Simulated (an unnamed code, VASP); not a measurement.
# PrBi in two plane-wave programs, part 2 of 2

One calculation is typed for both programs; each brings its own data sets and cutoff. How far apart do they land? The cell is taken from a series of VASP runs on this material, whose earlier steps may have relaxed, scaled or displaced it; both programs get it as it stands.

VASP 6.6.1 and the unnamed code.

So far: The structure; VASP: relaxation of cell and atoms, PBE.

In doubt: a part-filled 4f shell, where there is one, can sit in one of many states, so energies may not be the lowest and differences between runs may mislead; derivatives with an open 4f shell can jump between states, which bears on forces and vibrations.

## (3) the unnamed code: relaxation of cell and atoms, PBE

Level of this step: the unnamed code beside VASP: Kohn-Sham DFT, plane waves, PBE (unnamed code).

The unnamed code runs on its default PAW (the set named soft_2) files.

The same cell, functional, mesh and smearing now go to the unnamed code, which takes its cutoff from its data sets.

Input file input.yaml:

```yaml
crystal:
  lattice:
    - [0.0, 3.2597329537, 3.2597329537]
    - [3.2597329537, 0.0, 3.2597329537]
    - [3.2597329537, 3.2597329537, 0.0]
  atoms:
    - { symbol: Bi, position: [0.5, 0.5, 0.5] }
    - { symbol: Pr, position: [0.0, 0.0, 0.0], spin: 2.0 }
hamiltonian:
  xc: pbe
  pseudopotentials: { kind: paw }
magnetization:
  spin_polarized: true
kpoints:
  mp_grid: { grid: [12, 12, 12] }
scf:
  occupations: { method: methfessel_paxton, width: 0.15 }
relax:
  f_tol: 0.01
  max_steps: 60
  cell: { stress_tol: 0.05 }
output:
  forces: true
  stress: true
```

Launch:

```
$ dft run input.yaml --threads 4 --pin off --max-ram 9216MiB --backend cpu --events-out ev --progress --plain --runs-dir out
```

Numbers of over 12 decimals in the logs are rounded to 6 here.

What it wrote:

```text
Warning: where an SCF of this run starts from atoms to list the orders of its open shells, Pr (site 1, from 0) starts with 2.02 μB on its 4f shell, in the place of the 2.00 μB that the deck gives it: an open f shell starts with all that it can hold by Hund's first rule. To start from spheres of the given moment, type scf.initial_density.shell_occupations: []
band count auto-derived: 23 (N_el = 28.0; filled up to band 14; 19 by the electrons, moments and atoms)
Engine: dft, aarch64-unknown-linux-gnu
Pseudopotentials: kind: paw
Pseudopotential: Bi, paw, valence charge 15, recommended cutoff 420 eV (normal), Bi.paw
Pseudopotential: Pr, paw, valence charge 13, recommended cutoff 420 eV (normal), Pr.paw
Functional definition: PBE
  parameter kappa = 0.804
  parameter beta = 0.066725
  exchange = pbe_x(kappa = kappa, mu = beta*pi^2/3)
  correlation = pbe_c(beta = beta)
Crystal: 2 atoms, lattice volume = 69.275 Å³
Basis set: ecut = 420 eV, 1363 PW (Γ), exchange–correlation on 64×64×64 points (8 copies of the dense FFT grid, shifted against one another)
Bands: 23, of which v1, the nominal top of the filled ones, is band 14 counted from 1 (13 counted from 0)
Symmetry: 48 space group operations
Space group: Fm-3m (ITA 225), of the structure as read, at distance tolerance 4.1e-5 Å
Magnetic group: BNS 225.116 (UNI 1618), of the structure as read, at distance tolerance 4.1e-5 Å
k-points: 72 of 1728
Non-local potential: Bi, projectors of the file, l = 0: 2, l = 1: 2, l = 2: 2, l = 3: 2
Non-local potential: Pr, projectors of the file, l = 0: 3, l = 1: 2, l = 2: 2, l = 3: 3
PAW form: soft (Blöchl's): semilocal exchange-correlation on the pseudo side does not see the compensation charge
PAW one-centre angular grid: Bi, 590 points (default); XC on 64 Gauss nodes
PAW one-centre angular grid: Pr, 590 points (default); XC on 64 Gauss nodes
Initial density: superposition of atomic densities (chi_scale 0.1, normalization cell, long waves kept (reshape's long-wave potential 0.00 eV rms))
Starting moments: Σ|m| = 2 μB on 1 of 2 sites
Initial wavefunctions: pseudopotential atomic-orbital guess
Functional: x = pbe(κ = 0.804, μ = 0.219515), c = pbe(β = 0.066725)
SCF iter   1: F=—  HF=-19332.651363 eV  |F-HF|=—  |Δ(HF+E_count)|=         —  Δρ=3.79e-2 (↑3.79e-2 ↓3.00e-2)  dr2=2.35e0  dr2_m=4.91e-1  M=2.089 μB ∫|m|=2.219 μB  β_m=0.30  ethr=3.10e-3  ⟨swp⟩=5.0  Hψ=12883  notcnv=0
Mixer restart at iter 1: flushing history
preconditioner: auto → Kerker (q_TF=auto, 2.346 Å⁻¹)  [metal: Δε(μ)=0.003 eV  Ē_g=14.919 eV  σ=0.150 eV  W_gap=0.01  n_scr=14 (ndim 8)  ℏωp=22.7 eV  f_vac=0.000  D(μ)=18.85/eV (n_scr^D=410)]
spin=Collinear: Kerker preconditioning applied to the charge; magnetization (m = ρ↑ − ρ↓) channel mixes plain (no charge-response kernel on spin).
SCF iter   2: F=—  HF=-19332.647387 eV  |F-HF|=—  |Δ(HF+E_count)|=         —  Δρ=2.57e-2 (↑2.57e-2 ↓2.06e-2)  dr2=1.08e0  dr2_m=2.26e-1  M=2.058 μB ∫|m|=2.211 μB  β_m=0.30  ethr=3.10e-3  ⟨swp⟩=2.6  Hψ=6289  notcnv=0  defer=196
Mixer restart at iter 2: flushing history
SCF iter   3: F=—  HF=-19332.691487 eV  |F-HF|=—  |Δ(HF+E_count)|=   4.41e-2  Δρ=1.92e-2 (↑1.92e-2 ↓1.43e-2)  dr2=5.40e-1  dr2_m=1.15e-1  M=2.044 μB ∫|m|=2.212 μB  β_m=0.65  ethr=3.10e-3  ⟨swp⟩=2.0  Hψ=4652  notcnv=0  defer=201
SCF iter   4: F=—  HF=-19332.873834 eV  |F-HF|=—  |Δ(HF+E_count)|=   1.82e-1  Δρ=5.74e-3 (↑5.74e-3 ↓1.91e-3)  dr2=3.33e-2  dr2_m=4.73e-3  M=2.054 μB ∫|m|=2.240 μB  β_m=0.71  ethr=1.93e-3  ⟨swp⟩=3.0  Hψ=6594  notcnv=0  defer=201
SCF iter   5: F=—  HF=-19332.882710 eV  |F-HF|=—  |Δ(HF+E_count)|=   8.88e-3  Δρ=1.26e-3 (↑1.26e-3 ↓1.07e-3)  dr2=4.13e-3  dr2_m=2.90e-4  M=2.058 μB ∫|m|=2.241 μB  β_m=0.76  ethr=1.19e-4  ⟨swp⟩=2.0  Hψ=6980  notcnv=0  defer=203
SCF iter   6: F=—  HF=-19332.883441 eV  |F-HF|=—  |Δ(HF+E_count)|=   7.30e-4  Δρ=6.80e-4 (↑6.80e-4 ↓5.49e-4)  dr2=1.92e-3  dr2_m=1.93e-5  M=2.058 μB ∫|m|=2.239 μB  β_m=0.88  ethr=1.48e-5  ⟨swp⟩=2.0  Hψ=4422  notcnv=0  defer=200
SCF iter   7: F=—  HF=-19332.883462 eV  |F-HF|=—  |Δ(HF+E_count)|=   2.13e-5  Δρ=4.28e-4 (↑4.28e-4 ↓1.78e-4)  dr2=2.73e-4  dr2_m=2.31e-5  M=2.055 μB ∫|m|=2.236 μB  β_m=0.90  ethr=6.84e-6  ⟨swp⟩=2.0  Hψ=5394  notcnv=0  defer=202
SCF iter   8: F=—  HF=-19332.883537 eV  |F-HF|=—  |Δ(HF+E_count)|=   7.51e-5  Δρ=1.27e-4 (↑1.27e-4 ↓5.10e-5)  dr2=1.77e-5  dr2_m=1.80e-6  M=2.055 μB ∫|m|=2.235 μB  β_m=0.95  ethr=9.75e-7  ⟨swp⟩=2.0  Hψ=5414  notcnv=0  defer=201
SCF iter   9: F=—  HF=-19332.838065 eV  |F-HF|=—  |Δ(HF+E_count)|=         —  Δρ=1.78e-4 (↑1.78e-4 ↓4.46e-5)  dr2=1.73e-5  dr2_m=6.02e-6  M=2.051 μB ∫|m|=2.241 μB  β_m=0.95  ethr=6.33e-8  ⟨swp⟩=2.0  Hψ=5404  notcnv=0  defer=201
Mixer restart at iter 9: flushing history
iteration 9: the input's own smearing fills from here on; a Gaussian of 0.15 eV has filled iterations ahead of it
SCF iter  10: F=—  HF=-19332.838100 eV  |F-HF|=—  |Δ(HF+E_count)|=   3.50e-5  S|Δr|=    0.00e0  Δρ=2.88e-4 (↑2.88e-4 ↓2.08e-5)  dr2=7.14e-5  dr2_m=1.20e-5  M=2.053 μB ∫|m|=2.245 μB  β_m=0.60  ethr=6.19e-8  ⟨swp⟩=2.0  Hψ=5196  notcnv=0  defer=201  recentre
SCF iter  11: F=—  HF=-19332.838094 eV  |F-HF|=—  |Δ(HF+E_count)|=   5.78e-6  S|Δr|=    0.00e0  Δρ=2.36e-4 (↑2.36e-4 ↓3.20e-5)  dr2=4.76e-5  dr2_m=8.18e-6  M=2.050 μB ∫|m|=2.242 μB  β_m=0.56  ethr=6.19e-8  ⟨swp⟩=2.0  Hψ=5203  notcnv=0  defer=201
SCF iter  12: F=—  HF=-19332.838094 eV  |F-HF|=—  |Δ(HF+E_count)|=   6.53e-7  S|Δr|=    0.00e0  Δρ=1.66e-5 (↑1.66e-5 ↓6.27e-6)  dr2=3.17e-7  dr2_m=4.98e-8  M=2.051 μB ∫|m|=2.244 μB  β_m=0.78  ethr=6.19e-8  ⟨swp⟩=2.1  Hψ=4353  notcnv=0  defer=201
SCF iter  13: F=-19332.838094 eV  HF=-19332.838094 eV  |F-HF|=2.24e-8  |Δ(HF+E_count)|=   2.51e-7  S|Δr|=    0.00e0  Δρ=5.97e-6 (↑5.97e-6 ↓1.37e-6)  dr2=3.37e-8  dr2_m=4.27e-9  M=2.051 μB ∫|m|=2.245 μB  ethr=3.57e-10  ⟨swp⟩=4.8  Hψ=10077  notcnv=0
SCF 1 converged in 13 iterations: F = -19332.838094 eV  dr2 = 3.37e-8
  greatest PAW one-centre occupation: 0.990 electrons in one spin orbital (limit 2), on the Pr atom at site 1 (counted from 0), in its partial waves of l = 0
relax step   1: F+E_penalty+E_count = -19332.83809397 eV  Δ(F+E_penalty+E_count) = +0.000e0 eV  max|allowed force component| = 5.594e-29 eV/Å  Δτ_max = 0.0000 Å  P = +0.719 GPa  Ω = 69.275 Å³  (13 SCF iters, dr2 threshold 1.00e-7 eV, accepted)
[...]
relax step   2: F+E_penalty+E_count = -19332.84005721 eV  Δ(F+E_penalty+E_count) = -1.963e-3 eV  max|allowed force component| = 1.893e-28 eV/Å  Δτ_max = 0.0000 Å  P = -0.212 GPa  Ω = 70.787 Å³  energy of the carried Pulay correction = -3.531e-4 eV  (7 SCF iters, dr2 threshold 2.00e-7 eV, accepted)
[...]
relax step   3: F+E_penalty+E_count = -19332.84037600 eV  Δ(F+E_penalty+E_count) = -3.188e-4 eV  max|allowed force component| = 2.041e-28 eV/Å  Δτ_max = 0.0000 Å  P = -0.005 GPa  Ω = 70.438 Å³  energy of the carried Pulay correction = -2.721e-4 eV  (6 SCF iters, dr2 threshold 1.12e-7 eV, accepted)
[...]
relax step   4: F+E_penalty+E_count = -19332.84064964 eV  Δ(F+E_penalty+E_count) = -2.736e-4 eV  max|allowed force component| = 1.215e-28 eV/Å  Δτ_max = 0.0000 Å  P = -0.004 GPa  Ω = 70.438 Å³  stress off target by 3.77e-3 GPa  SCF on the basis re-selected at this cell (its energy is not comparable with the rows above)  (7 SCF iters)
basis re-selected at this cell: Δ(F+E_penalty+E_count) = -2.736e-4 eV, ΔP = +0.001 GPa vs the last step (what re-selecting the basis moved, of the pressure what is left beyond the Pulay correction that the steps carried, after the strain that the cell walked since its last selection, with what the two solves' SCF thresholds leave and, on support functions, any second-order correction that the steps lacked; it is no m [...]
SCF converged after 7 iterations
Stability not checked: this state was not tested for a lower state beside it, because cold or Methfessel-Paxton smearing, or corrected tetrahedra, fill the levels in a way that the test cannot read (fill_not_monotonic; see scf.lower_state_search)
Magnetization: 2.0563 μB (15.0281 up, 12.9719 down)
Absolute magnetization: 2.2518 μB (∫|ρ↑−ρ↓|, with the PAW one-centre terms)
Spin contamination: 0.0494 ħ² per cell (⟨S²⟩ above its minimum at these occupations)
Per-site moments (μB) at R_I (Å): [(-0.074653, 1.352121), (2.104779, 1.352121)]
Free energy (F): -19332.840650 eV
Harris-Foulkes:  -19332.840650 eV  (|F-HF|=7.28e-12)
Internal energy: -19332.813772 eV  (E = F + TS)
E sigma→0 (E₀):  -19332.833930 eV
Entropy (-TS):   -0.026878 eV (-13.439 meV/atom)
Fermi energy:    10.206254 eV
--- Per-component energies (eV) ---
  E_band       = -133.807800
  E_kinetic    = 643.424711
  E_local      = -2211.249781  (includes V_loc(G=0)·N_el)
  E_nonlocal   = 624.980336
  E_hartree    = 743.107895
  E_xc         = -372.486910
  E_vxc        = -386.787041  (∫ρ·V_xc dr)
  E_paw        = -16309.925518  (= ΣΔE_a)
  E_vpaw       = -290.391261  (= ΣTr[D̂ρ^β])
  E_aug_tail   = -0.000442  (compensation charges beyond the density's cutoff)
  E_ewald      = -2450.664063
  E_smearing   = -0.026878  (= −TS)
  E_closure    = 0.000000  (closes the sum)
  Σ components = -19332.840650   (vs F -19332.840650, Δ=0.00e0)
--- Forces (eV/Å), atoms counted from 1 ---
  atom   1  Bi    -0.00000000    -0.00000000     0.00000000
  atom   2  Pr     0.00000000     0.00000000    -0.00000000
  max |Σ_I F_I| component: 2.28e-28 eV/Å
--- Stress (GPa, compression-positive) ---
       -0.003766      -0.000000      -0.000000
       -0.000000      -0.003766      -0.000000
       -0.000000      -0.000000      -0.003766
  P = ⅓ Tr σ = -0.0038 GPa (-0.038 kbar)
--- Relaxed structure (3 steps of the walk, 3 accepted, 1 SCFs on fresh bases) ---
  F+E_penalty+E_count = -19332.84064964 eV   max|allowed force component| = 1.215e-28 eV/Å   (the final SCF, on the basis selected at the relaxed cell)
  cell:  # Å, volume = 70.4376 Å³
    - [0, 3.277869, 3.277869]
    - [3.277869, 0, 3.277869]
    - [3.277869, 3.277869, 0]
  atoms:
    - { symbol: Bi, position: [0.500000, 0.500000, 0.500000] }
    - { symbol: Pr, position: [0, 0, 0] }
```

Wall time 16 s (4 threads of Arm Neoverse V1, shared host); peak memory 0.54 GiB; 59 s of CPU time.

## (4) Side by side

Known differences besides the potentials themselves: both relaxations stop at a tolerance, which leaves soft axes loose, and VASP keeps its plane-wave basis; the cutoff is 420 eV in the unnamed code and 450 eV in VASP; VASP leaves aspherical gradient terms in its spheres out (LASPH is not set), the unnamed code keeps them; the unnamed code adds a Pulay correction to the stress that steers its cell, VASP none; site moments are counted in spheres of each program's own size. Total energies have different zeros and are not compared.

The two programs side by side:

| quantity | unnamed code | VASP | difference |
| --- | --- | --- | --- |
| volume (Å³) | 70.44 | 70.09 | +0.50 % |
| edge a after relaxation, in the typed setting (Å) | 4.636 | 4.628 | +0.17 % |
| total moment (μB) | 2.06 | 2.04 | +0.02 |
| moment on Pr2 (μB) | 2.10 | 1.98 | +0.12 |
| moment on Bi1 (μB) | -0.07 | -0.07 | 0.00 |

The walks stopped with 0.00 GPa left in the unnamed code and -0.01 GPa in VASP; each walk ends within a tolerance, so the volume difference is uncertain by about these residues over the bulk modulus, most in soft cells.

## (5) What came out

```yaml
difference_in_volume_relaxation_of_cell_and_atoms_pbe: 0.50 %
```

In words: The difference in volume is 0.50 % (relaxation of cell and atoms, PBE), within the 1.2 % picked in this series as the mark of a large difference, as far as the stopping tolerances let one tell. Such differences can come from data sets, numerical settings and the points named under the comparisons, not from the functional's error against experiment.

[Lines on the potential files, build, host, timing and source positions are cut from VASP's logs without a mark.]

[Logs are printed without paths, hosts, clocks, repeated set-up lines and the standing remarks that a program may print on its own settings, such as how far it seeks lower states.]

[Hosts, paths, dates, database ids (printed as entryN), source tags and the programs' standing remarks are cut or masked in the printed files.]
